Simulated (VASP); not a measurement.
# Dynamics of SnPHO3 at finite temperature

Wanted: temperature and structure of SnPHO3 along a short trajectory. The start is a cell from a database of measured crystal structures.

Calculated with VASP 6.6.1; RPBE; plane waves and PAW (Sn, P, O, H).

### 1. The structure

The structure is monoclinic, space group Cc (No. 9). The conventional cell has a = 7.076 Å, b = 12.347 Å, c = 4.682 Å, α = 90.00°, β = 120.93°, γ = 90.00°. Sn has 3 O at 2.12 to 2.19 Å nearest. P has 1 H at 1.24 Å and 3 O at 1.52 to 1.53 Å nearest. O has 1 P at 1.52 Å and 1 Sn at 2.15 Å nearest. Nearest to O lie 1 P at 1.53 Å and 1 H at 2.11 Å and 1 Sn at 2.12 Å. Nearest to O lie 1 P at 1.52 Å and 1 Sn at 2.19 Å. H has 1 P at 1.24 Å nearest. Farther neighbours and most contacts between anions are not listed.

Structure file:

```xyz
12
Lattice="3.5379 -6.1734 0.0000 3.5379 6.1734 0.0000 -2.4065 0.0000 4.0161" Properties=species:S:1:pos:R:3 pbc="T T T"
Sn    2.9300   -4.5019    2.2961
Sn    4.1332    4.5019    0.2881
P     2.5686    1.7182    1.5751
P     1.3653   -1.7182    3.5832
O     1.4233    2.3854    2.3257
O     2.6265   -2.3854    0.3177
O     3.7156    2.6965    1.3129
O     2.5124   -2.6965    3.3209
O     2.1003    0.9791    0.3325
O     0.8971   -0.9791    2.3406
H     3.1452    0.9680    2.3711
H     4.3484   -0.9680    0.3631
```

### 2. Relax the host

First cell and atoms are relaxed at a raised cutoff, so that later runs start from this functional's own cell.

File INCAR:

```
SYSTEM = SnPHO3
PREC = Normal
ENCUT = 520
EDIFF = 1E-05
NELM = 120
ISMEAR = 0
SIGMA = 0.1
LREAL = Auto
ALGO = Fast
GGA = RP
NBANDS = 40
LORBIT = 11
LWAVE = .FALSE.
LCHARG = .FALSE.
KPAR = 4
LASPH = .TRUE.
IBRION = 2
NSW = 40
ISIF = 3
EDIFFG = -0.03
POTIM = 0.4
```

File POSCAR:

```
SnPHO3
1.0
    3.5378500000     -6.1734000000      0.0000000000
    3.5378500000      6.1734000000      0.0000000000
   -2.4064519505      0.0000000000      4.0161146174
Sn P O H
2 2 6 2
Direct
    0.9731620000      0.2439180000      0.5717300000
    0.2439180000      0.9731620000      0.0717300000
    0.3572400000      0.6355600000      0.3922000000
    0.6355600000      0.3572400000      0.8922000000
    0.2049000000      0.5913000000      0.5791000000
    0.5913000000      0.2049000000      0.0791000000
    0.4179000000      0.8547000000      0.3269000000
    0.8547000000      0.4179000000      0.8269000000
    0.2457000000      0.4043000000      0.0828000000
    0.4043000000      0.2457000000      0.5828000000
    0.5669000000      0.7237000000      0.5904000000
    0.7237000000      0.5669000000      0.0904000000
```

File KPOINTS:

```
Automatic mesh
0
Gamma
3 3 4
0 0 0
```

Potentials, in the order of the species: Sn, P, O and H (PBE family, release 64).

The run is started by

```sh
mpirun -np 4 vasp_std
```

The log of the run:

```text
[banner, memory and clock lines left out]
running    4 mpi-ranks, on    1 nodes
[...]
|                                                                             |
|               ----> ADVICE to this user running VASP <----                  |
|                                                                             |
|     You enforced a specific xc type in the INCAR file but a different       |
|     [... a line on the potential file left out ...]
|     I HOPE YOU KNOW WHAT YOU ARE DOING!                                     |
|                                                                             |

 LDA part: xc-table for (Slater+PW92), standard interpolation
 POSCAR, INCAR and KPOINTS ok, starting setup
[...]
entering main loop
       N       E                     dE             d eps       ncg     rms          rms(c)
DAV:   1     0.354700220107E+03    0.35470E+03   -0.27135E+04  1120   0.124E+03
DAV:   2    -0.472492707701E+02   -0.40195E+03   -0.38849E+03  1400   0.277E+02
DAV:   3    -0.786103860442E+02   -0.31361E+02   -0.31125E+02  1344   0.832E+01
DAV:   4    -0.791064186419E+02   -0.49603E+00   -0.49470E+00  1472   0.110E+01
[...]
RMM:  12    -0.689897191204E+02   -0.19434E-03   -0.26287E-03  1120   0.249E-01    0.489E-02
RMM:  13    -0.689897075581E+02    0.11562E-04   -0.42291E-04  1193   0.848E-02    0.217E-02
RMM:  14    -0.689897163930E+02   -0.88348E-05   -0.84227E-05  1072   0.411E-02
   1 F= -.68989716E+02 E0= -.68989716E+02  d E =-.689897E+02
[... from here on, the cycles between the ionic steps are left out ...]
   2 F= -.68480271E+02 E0= -.68480271E+02  d E =0.509446E+00
   4 F= -.70014796E+02 E0= -.70014796E+02  d E =-.102508E+01
   7 F= -.70128540E+02 E0= -.70128540E+02  d E =-.113298E+00
  10 F= -.70254646E+02 E0= -.70254646E+02  d E =-.238190E-01
  13 F= -.70282337E+02 E0= -.70282337E+02  d E =-.276041E-01
  16 F= -.70314847E+02 E0= -.70314847E+02  d E =-.953977E-02
  19 F= -.70333931E+02 E0= -.70333931E+02  d E =-.817758E-02
  22 F= -.70353824E+02 E0= -.70353824E+02  d E =-.956733E-02
  25 F= -.70378147E+02 E0= -.70378147E+02  d E =-.155595E-01
  28 F= -.70390825E+02 E0= -.70390825E+02  d E =-.125950E-01
  31 F= -.70397810E+02 E0= -.70397810E+02  d E =-.474236E-02
  34 F= -.70405149E+02 E0= -.70405149E+02  d E =-.542074E-02
  37 F= -.70410551E+02 E0= -.70410551E+02  d E =-.125947E-02
  39 F= -.70410941E+02 E0= -.70410941E+02  d E =-.332240E-03
  40 F= -.70411288E+02 E0= -.70411288E+02  d E =-.679500E-03
[...]
```

Elapsed: 9.7 min, on 4 MPI ranks of Intel Xeon Platinum 8175M at 2.50GHz (Skylake/Cascade Lake), shared host; peak memory 1 GiB.

Lines that name or quote the potential files are left out of all logs, and their timing lines are given in words.

From OUTCAR (step 2):

```text
 k-point     1 :       0.0000    0.0000    0.0000
  band No.  band energies     occupation
    ...
     24      -1.4839      2.00000
     25      -1.2685      2.00000
     26      -1.0250      2.00000
     27      -0.4783      2.00000
     28       0.0574      2.00000
     29       4.3092      0.00000
     30       4.9757      0.00000
     31       5.4167      0.00000
     32       5.6669      0.00000
     33       5.7367      0.00000
    ...

  Total       -0.0938618     -0.0161543      0.2077111      0.0000000      0.0000000      0.0123490
  in kB       -0.6912485     -0.1189690      1.5296962      0.0000000      0.0000000      0.0909449
  external PRESSURE =       0.2398262 kB  Pullay stress =       0.0000000 kB

 POSITION                                       TOTAL-FORCE (eV/Angst)
 -----------------------------------------------------------------------------------
      3.19515     -4.83471      2.77534         0.016666      0.009936     -0.007077
      4.38751      4.83471      0.63731         0.016666     -0.009936     -0.007077
      2.72575      1.96268      1.73285        -0.001154     -0.019327      0.055639
      1.53339     -1.96268      3.87088        -0.001154      0.019327      0.055639
      1.57292      2.63785      2.52670         0.008622      0.008896     -0.017884
      2.76528     -2.63785      0.38867         0.008622     -0.008896     -0.017884
      3.91576      2.92108      1.52307         0.020701      0.003634      0.001311
      2.72340     -2.92108      3.66110         0.020701     -0.003634      0.001311
      2.23652      1.25504      0.44690        -0.045138     -0.006877     -0.051344
      1.04416     -1.25504      2.58493        -0.045138      0.006877     -0.051344
      3.24830      0.93770      2.54606         0.000303     -0.033938      0.019356
      4.44066     -0.93770      0.40804         0.000303      0.033938      0.019356
 -----------------------------------------------------------------------------------
    total drift:                                0.011068     -0.000000     -0.046215

  FREE ENERGIE OF THE ION-ELECTRON SYSTEM (eV)
  ---------------------------------------------------
  free  energy   TOTEN  =       -70.4112880386 eV

  energy  without entropy=      -70.4112880386  energy(sigma->0) =      -70.41128804

[... 19 further parts left out ...]
[key lines of the parts left out:]
E-fermi :   0.5681
```

CONTCAR:

```
SnPHO3
   1.00000000000000
     3.6915944068719937   -6.7795480404992423    0.1087504073731902
     3.6915944068719937    6.7795480404992423    0.1087504073731902
    -2.3847207823446448    0.0000000000000000    4.2760558289438508
  Sn              P               O               H
     2     2     6     2
Direct
     0.9885785282541164    0.2754463446306242    0.6168941483745156
     0.2754463446306242    0.9885785282541164    0.1168941483745160
     0.3472416710709280    0.6367421530584900    0.3802192299128629
     0.6367421530584900    0.3472416710709280    0.8802192299128631
     0.2028229176765103    0.5919127567640093    0.5706821928288480
     0.5919127567640093    0.2028229176765103    0.0706821928288483
     0.4195414270388573    0.8504080744150727    0.3238874836354930
     0.8504080744150727    0.4195414270388573    0.8238874836354935
     0.2386752799182910    0.4237960657230738    0.0876641986321607
     0.4237960657230738    0.2386752799182910    0.5876641986321609
     0.5529011843901824    0.6912135970598424    0.5637827466161242
     0.6912135970598424    0.5529011843901824    0.0637827466161239
```

Step by step (22 of 40):

```
step  energy less that of the first step (eV)  largest force (eV/Å)  pressure (GPa)  volume (Å³)
   1                                   0.0000                5.6738           11.78       175.43
   3                                  -1.0221                1.7570            3.07       184.06
   5                                  -1.0255                1.5126            3.52       183.49
   7                                  -1.1388                0.8215           -0.15       188.19
   8                                  -1.2288                0.4511            0.08       190.62
  10                                  -1.2649                0.5702            0.48       193.22
  12                                  -1.2852                0.2996            0.38       194.29
  14                                  -1.3051                0.2488            0.33       196.26
  16                                  -1.3251                0.3427            0.56       198.69
  18                                  -1.3360                0.4475            0.84       201.18
  20                                  -1.3510                0.2806            0.21       204.56
  21                                  -1.3545                0.3163           -0.48       208.29
  23                                  -1.3729                0.5140           -0.65       213.15
  25                                  -1.3884                0.1765            0.13       214.91
  27                                  -1.3939                0.1995            0.07       215.59
  29                                  -1.4006                0.5064           -0.45       219.09
  31                                  -1.4081                0.1843           -0.37       218.24
  33                                  -1.4131                0.1288           -0.28       218.43
  34                                  -1.4154                0.2150            0.13       217.97
  36                                  -1.4196                0.1985            0.04       217.83
  38                                  -1.4209                0.0431           -0.05       217.85
  40                                  -1.4216                0.0687            0.02       217.55
```

```
     cell as run  before   after   change
           a (Å)   7.115   7.720   +8.5 %
           b (Å)   7.115   7.720   +8.5 %
           c (Å)   4.682   4.896   +4.6 %
           α (°)  104.81  102.74   -2.0 %
           β (°)  104.81  102.74   -2.0 %
           γ (°)  120.37  122.84   +2.1 %
volume (Å³/atom)   14.62   18.13  +24.0 %
```

The atoms that moved most (Å, as changes of fractional coordinates times the final cell):

```
atom      dx      dy      dz  length
 Sn1   0.066   0.109   0.198   0.236
 Sn2   0.066  -0.109   0.198   0.236
 H12  -0.108   0.125  -0.119   0.204
 H11  -0.108  -0.125  -0.119   0.204
 O10   0.034  -0.180   0.022   0.184
  O9   0.034   0.180   0.022   0.184
  P3  -0.004   0.076  -0.052   0.092
  P4  -0.004  -0.076  -0.052   0.092
```

Final coordinates:

```
Sn P O H
1.0
     3.69159   -6.77955    0.10875
     3.69159    6.77955    0.10875
    -2.38472    0.00000    4.27606
Sn P O H
2 2 6 2
Cartesian
  3.1951 -4.8347 2.7753
  4.3875 4.8347 0.6373
  2.7258 1.9627 1.7328
  1.5334 -1.9627 3.8709
  1.5729 2.6379 2.5267
  2.7653 -2.6379 0.3887
  3.9158 2.9211 1.5231
  2.7234 -2.9211 3.6611
  2.2365 1.2550 0.4469
  1.0442 -1.2550 2.5849
  3.2483 0.9377 2.5461
  4.4407 -0.9377 0.4080
```

The run used up its steps with a largest force of 0.07 eV/Å at its last finished step, so it is continued.

### 3. Going on with the relaxation

The relaxation goes on from where it stopped.

Edit INCAR of step 2 so:

```diff
@@ -16,3 +16,3 @@
 LASPH = .TRUE.
-IBRION = 2
+IBRION = 1
 NSW = 40
@@ -20,2 +20,2 @@
 EDIFFG = -0.03
-POTIM = 0.4
+POTIM = 0.3
```

File POSCAR:

```
SnPHO3
1.0
    3.6915944069     -6.7795480405      0.1087504074
    3.6915944069      6.7795480405      0.1087504074
   -2.3847207823      0.0000000000      4.2760558289
Sn P O H
2 2 6 2
Direct
    0.9885785283      0.2754463446      0.6168941484
    0.2754463446      0.9885785283      0.1168941484
    0.3472416711      0.6367421531      0.3802192299
    0.6367421531      0.3472416711      0.8802192299
    0.2028229177      0.5919127568      0.5706821928
    0.5919127568      0.2028229177      0.0706821928
    0.4195414270      0.8504080744      0.3238874836
    0.8504080744      0.4195414270      0.8238874836
    0.2386752799      0.4237960657      0.0876641986
    0.4237960657      0.2386752799      0.5876641986
    0.5529011844      0.6912135971      0.5637827466
    0.6912135971      0.5529011844      0.0637827466
```

KPOINTS is that of step 2.

The run is started by

```sh
mpirun -np 4 vasp_std
```

The log of the run:

```text
[banner, memory and clock lines left out]
running    4 mpi-ranks, on    1 nodes
[...]
[... a notice as in an earlier step ...]

 LDA part: xc-table for (Slater+PW92), standard interpolation
 POSCAR, INCAR and KPOINTS ok, starting setup
[...]
entering main loop
       N       E                     dE             d eps       ncg     rms          rms(c)
DAV:   1     0.370790780629E+03    0.37079E+03   -0.26102E+04  1120   0.121E+03
DAV:   2    -0.414903435157E+02   -0.41228E+03   -0.39728E+03  1456   0.269E+02
DAV:   3    -0.799871969510E+02   -0.38497E+02   -0.38185E+02  1344   0.894E+01
DAV:   4    -0.807067196047E+02   -0.71952E+00   -0.71733E+00  1456   0.126E+01
[...]
RMM:  13    -0.705107369461E+02   -0.80868E-04   -0.65058E-04  1272   0.992E-02    0.245E-02
RMM:  14    -0.705107404162E+02   -0.34701E-05   -0.10215E-04  1098   0.442E-02    0.113E-02
RMM:  15    -0.705107425184E+02   -0.21022E-05   -0.20230E-05   769   0.189E-02
   1 F= -.70510743E+02 E0= -.70510743E+02  d E =-.705107E+02
[... from here on, the cycles between the ionic steps are left out ...]
   2 F= -.70513721E+02 E0= -.70513721E+02  d E =-.297802E-02
   4 F= -.70516921E+02 E0= -.70516921E+02  d E =-.145090E-02
   7 F= -.70527025E+02 E0= -.70527025E+02  d E =-.643649E-02
  10 F= -.70527687E+02 E0= -.70527687E+02  d E =-.807145E-04
  13 F= -.70531041E+02 E0= -.70531041E+02  d E =-.178453E-02
  16 F= -.70531106E+02 E0= -.70531106E+02  d E =-.499446E-03
  19 F= -.70533066E+02 E0= -.70533066E+02  d E =-.843233E-03
  22 F= -.70534110E+02 E0= -.70534110E+02  d E =-.869459E-03
  25 F= -.70535624E+02 E0= -.70535624E+02  d E =-.341541E-03
  28 F= -.70544755E+02 E0= -.70544755E+02  d E =0.457588E-03
  31 F= -.70547740E+02 E0= -.70547740E+02  d E =-.403440E-02
  34 F= -.70549082E+02 E0= -.70549082E+02  d E =-.535069E-03
  37 F= -.70550389E+02 E0= -.70550389E+02  d E =-.592678E-03
  39 F= -.70550323E+02 E0= -.70550323E+02  d E =-.153969E-04
  40 F= -.70550392E+02 E0= -.70550392E+02  d E =-.694307E-04
 BRION: g(F)=  0.183E-03 g(S)=  0.356E-03 retain N=  3 mean eig= 0.36
 eig:   0.285  0.285  0.503
```

The job ended after 8.6 min (4 MPI ranks; peak memory 1.3 GiB).

OUTCAR, selected parts (step 3):

```text
 k-point     1 :       0.0000    0.0000    0.0000
  band No.  band energies     occupation
    ...
     24      -1.7541      2.00000
     25      -1.5716      2.00000
     26      -1.2834      2.00000
     27      -0.7926      2.00000
     28      -0.3136      2.00000
     29       4.0334      0.00000
     30       4.6048      0.00000
     31       5.0458      0.00000
     32       5.3425      0.00000
     33       5.3483      0.00000
    ...

  Total        0.0495082      0.2277505      0.2557272      0.0000000      0.0000000      0.1183309
  in kB        0.3465334      1.5941444      1.7899683      0.0000000      0.0000000      0.8282595
  external PRESSURE =       1.2435487 kB  Pullay stress =       0.0000000 kB

 POSITION                                       TOTAL-FORCE (eV/Angst)
 -----------------------------------------------------------------------------------
      3.25163     -4.91772      2.95067        -0.001011      0.010678      0.025150
      4.42108      4.91772      0.77513        -0.001011     -0.010678      0.025150
      2.75657      2.01972      1.79770         0.003728      0.014091      0.009304
      1.58712     -2.01972      3.97324         0.003728     -0.014091      0.009304
      1.61110      2.69479      2.60220         0.003261      0.001013      0.002907
      2.78055     -2.69479      0.42666         0.003261     -0.001013      0.002907
      3.95362      2.97553      1.60442         0.008767     -0.005183      0.003093
      2.78417     -2.97553      3.77996         0.008767      0.005183      0.003093
      2.25664      1.34168      0.49734        -0.001793      0.023343     -0.005502
      1.08719     -1.34168      2.67288        -0.001793     -0.023343     -0.005502
      3.26784      0.97324      2.59497        -0.012952      0.003084     -0.034951
      4.43729     -0.97324      0.41943        -0.012952     -0.003084     -0.034951
 -----------------------------------------------------------------------------------
    total drift:                                0.034063     -0.000000      0.027762

  FREE ENERGIE OF THE ION-ELECTRON SYSTEM (eV)
  ---------------------------------------------------
  free  energy   TOTEN  =       -70.5503922021 eV

  energy  without entropy=      -70.5503922021  energy(sigma->0) =      -70.55039220

[... 3 parts as in an earlier step ...]

[... 16 further parts left out ...]
[key lines of the parts left out:]
E-fermi :   0.1875
```

Relaxation path (22 of 40):

```
step  energy less that of the first step (eV)  largest force (eV/Å)  pressure (GPa)  volume (Å³)
   1                                   0.0000                0.0727            0.62       217.55
   3                                  -0.0047                0.1343            0.32       218.90
   5                                  -0.0066                0.0856            0.22       219.33
   7                                  -0.0163                0.1201            0.08       222.23
   8                                  -0.0150                0.0725            0.16       221.69
  10                                  -0.0169                0.0735            0.16       222.23
  12                                  -0.0185                0.0880            0.04       222.80
  14                                  -0.0203                0.0692            0.16       223.15
  16                                  -0.0204                0.0734            0.10       223.14
  18                                  -0.0215                0.0696            0.12       223.40
  20                                  -0.0225                0.0637            0.11       223.69
  21                                  -0.0225                0.0628            0.14       223.65
  23                                  -0.0240                0.0635            0.13       224.09
  25                                  -0.0249                0.0628            0.11       224.36
  27                                  -0.0345                0.0636            0.07       227.39
  29                                  -0.0346                0.0517            0.10       227.39
  31                                  -0.0370                0.0587            0.07       228.22
  33                                  -0.0378                0.0549            0.07       228.45
  34                                  -0.0383                0.0490            0.09       228.61
  36                                  -0.0391                0.0446            0.04       228.89
  38                                  -0.0396                0.0555            0.08       228.99
  40                                  -0.0396                0.0374            0.12       228.90
```

```
     cell as run  before   after  change
           a (Å)   7.720   7.869  +1.9 %
           b (Å)   7.720   7.869  +1.9 %
           c (Å)   4.896   4.940  +0.9 %
           α (°)  102.74  101.85  -0.9 %
           β (°)  102.74  101.85  -0.9 %
           γ (°)  122.84  123.76  +0.7 %
volume (Å³/atom)   18.13   19.07  +5.2 %
```

The atoms that moved most (Å, as changes of fractional coordinates times the final cell):

```
atom      dx      dy      dz  length
 Sn2   0.011  -0.031   0.067   0.075
 Sn1   0.011   0.031   0.067   0.075
 H11  -0.024   0.013  -0.055   0.061
 H12  -0.024  -0.013  -0.055   0.061
  O9   0.007   0.057   0.011   0.059
 O10   0.007  -0.057   0.011   0.059
  O7   0.005  -0.015  -0.005   0.016
  O8   0.005   0.015  -0.005   0.016
```

Final coordinates:

```
Sn P O H
1.0
     3.70549   -6.93959    0.15789
     3.70549    6.93959    0.15789
    -2.33890    0.00000    4.35108
Sn P O H
2 2 6 2
Direct
  0.99249 0.28384 0.63183
  0.28384 0.99249 0.13183
  0.34558 0.63662 0.37752
  0.63662 0.34558 0.87752
  0.20289 0.59121 0.56924
  0.59121 0.20289 0.06924
  0.42092 0.84969 0.32264
  0.84969 0.42092 0.82264
  0.23628 0.42962 0.09014
  0.42962 0.23628 0.59014
  0.54496 0.68520 0.55176
  0.68520 0.54496 0.05176
```

The run used up its steps with a largest force of 0.04 eV/Å at its last finished step, short of the threshold.

[end of part 1 of 6]

[Lines on the potential files, build, host, timing and source positions are cut from VASP's logs without a mark.]

[Logs are printed without paths, hosts, clocks, repeated set-up lines and the standing remarks that a program may print on its own settings, such as how far it seeks lower states.]

[Hosts, paths, dates, database ids (printed as entryN), source tags and the programs' standing remarks are cut or masked in the printed files.]

[Runs that stopped without an error message from VASP are left out.]
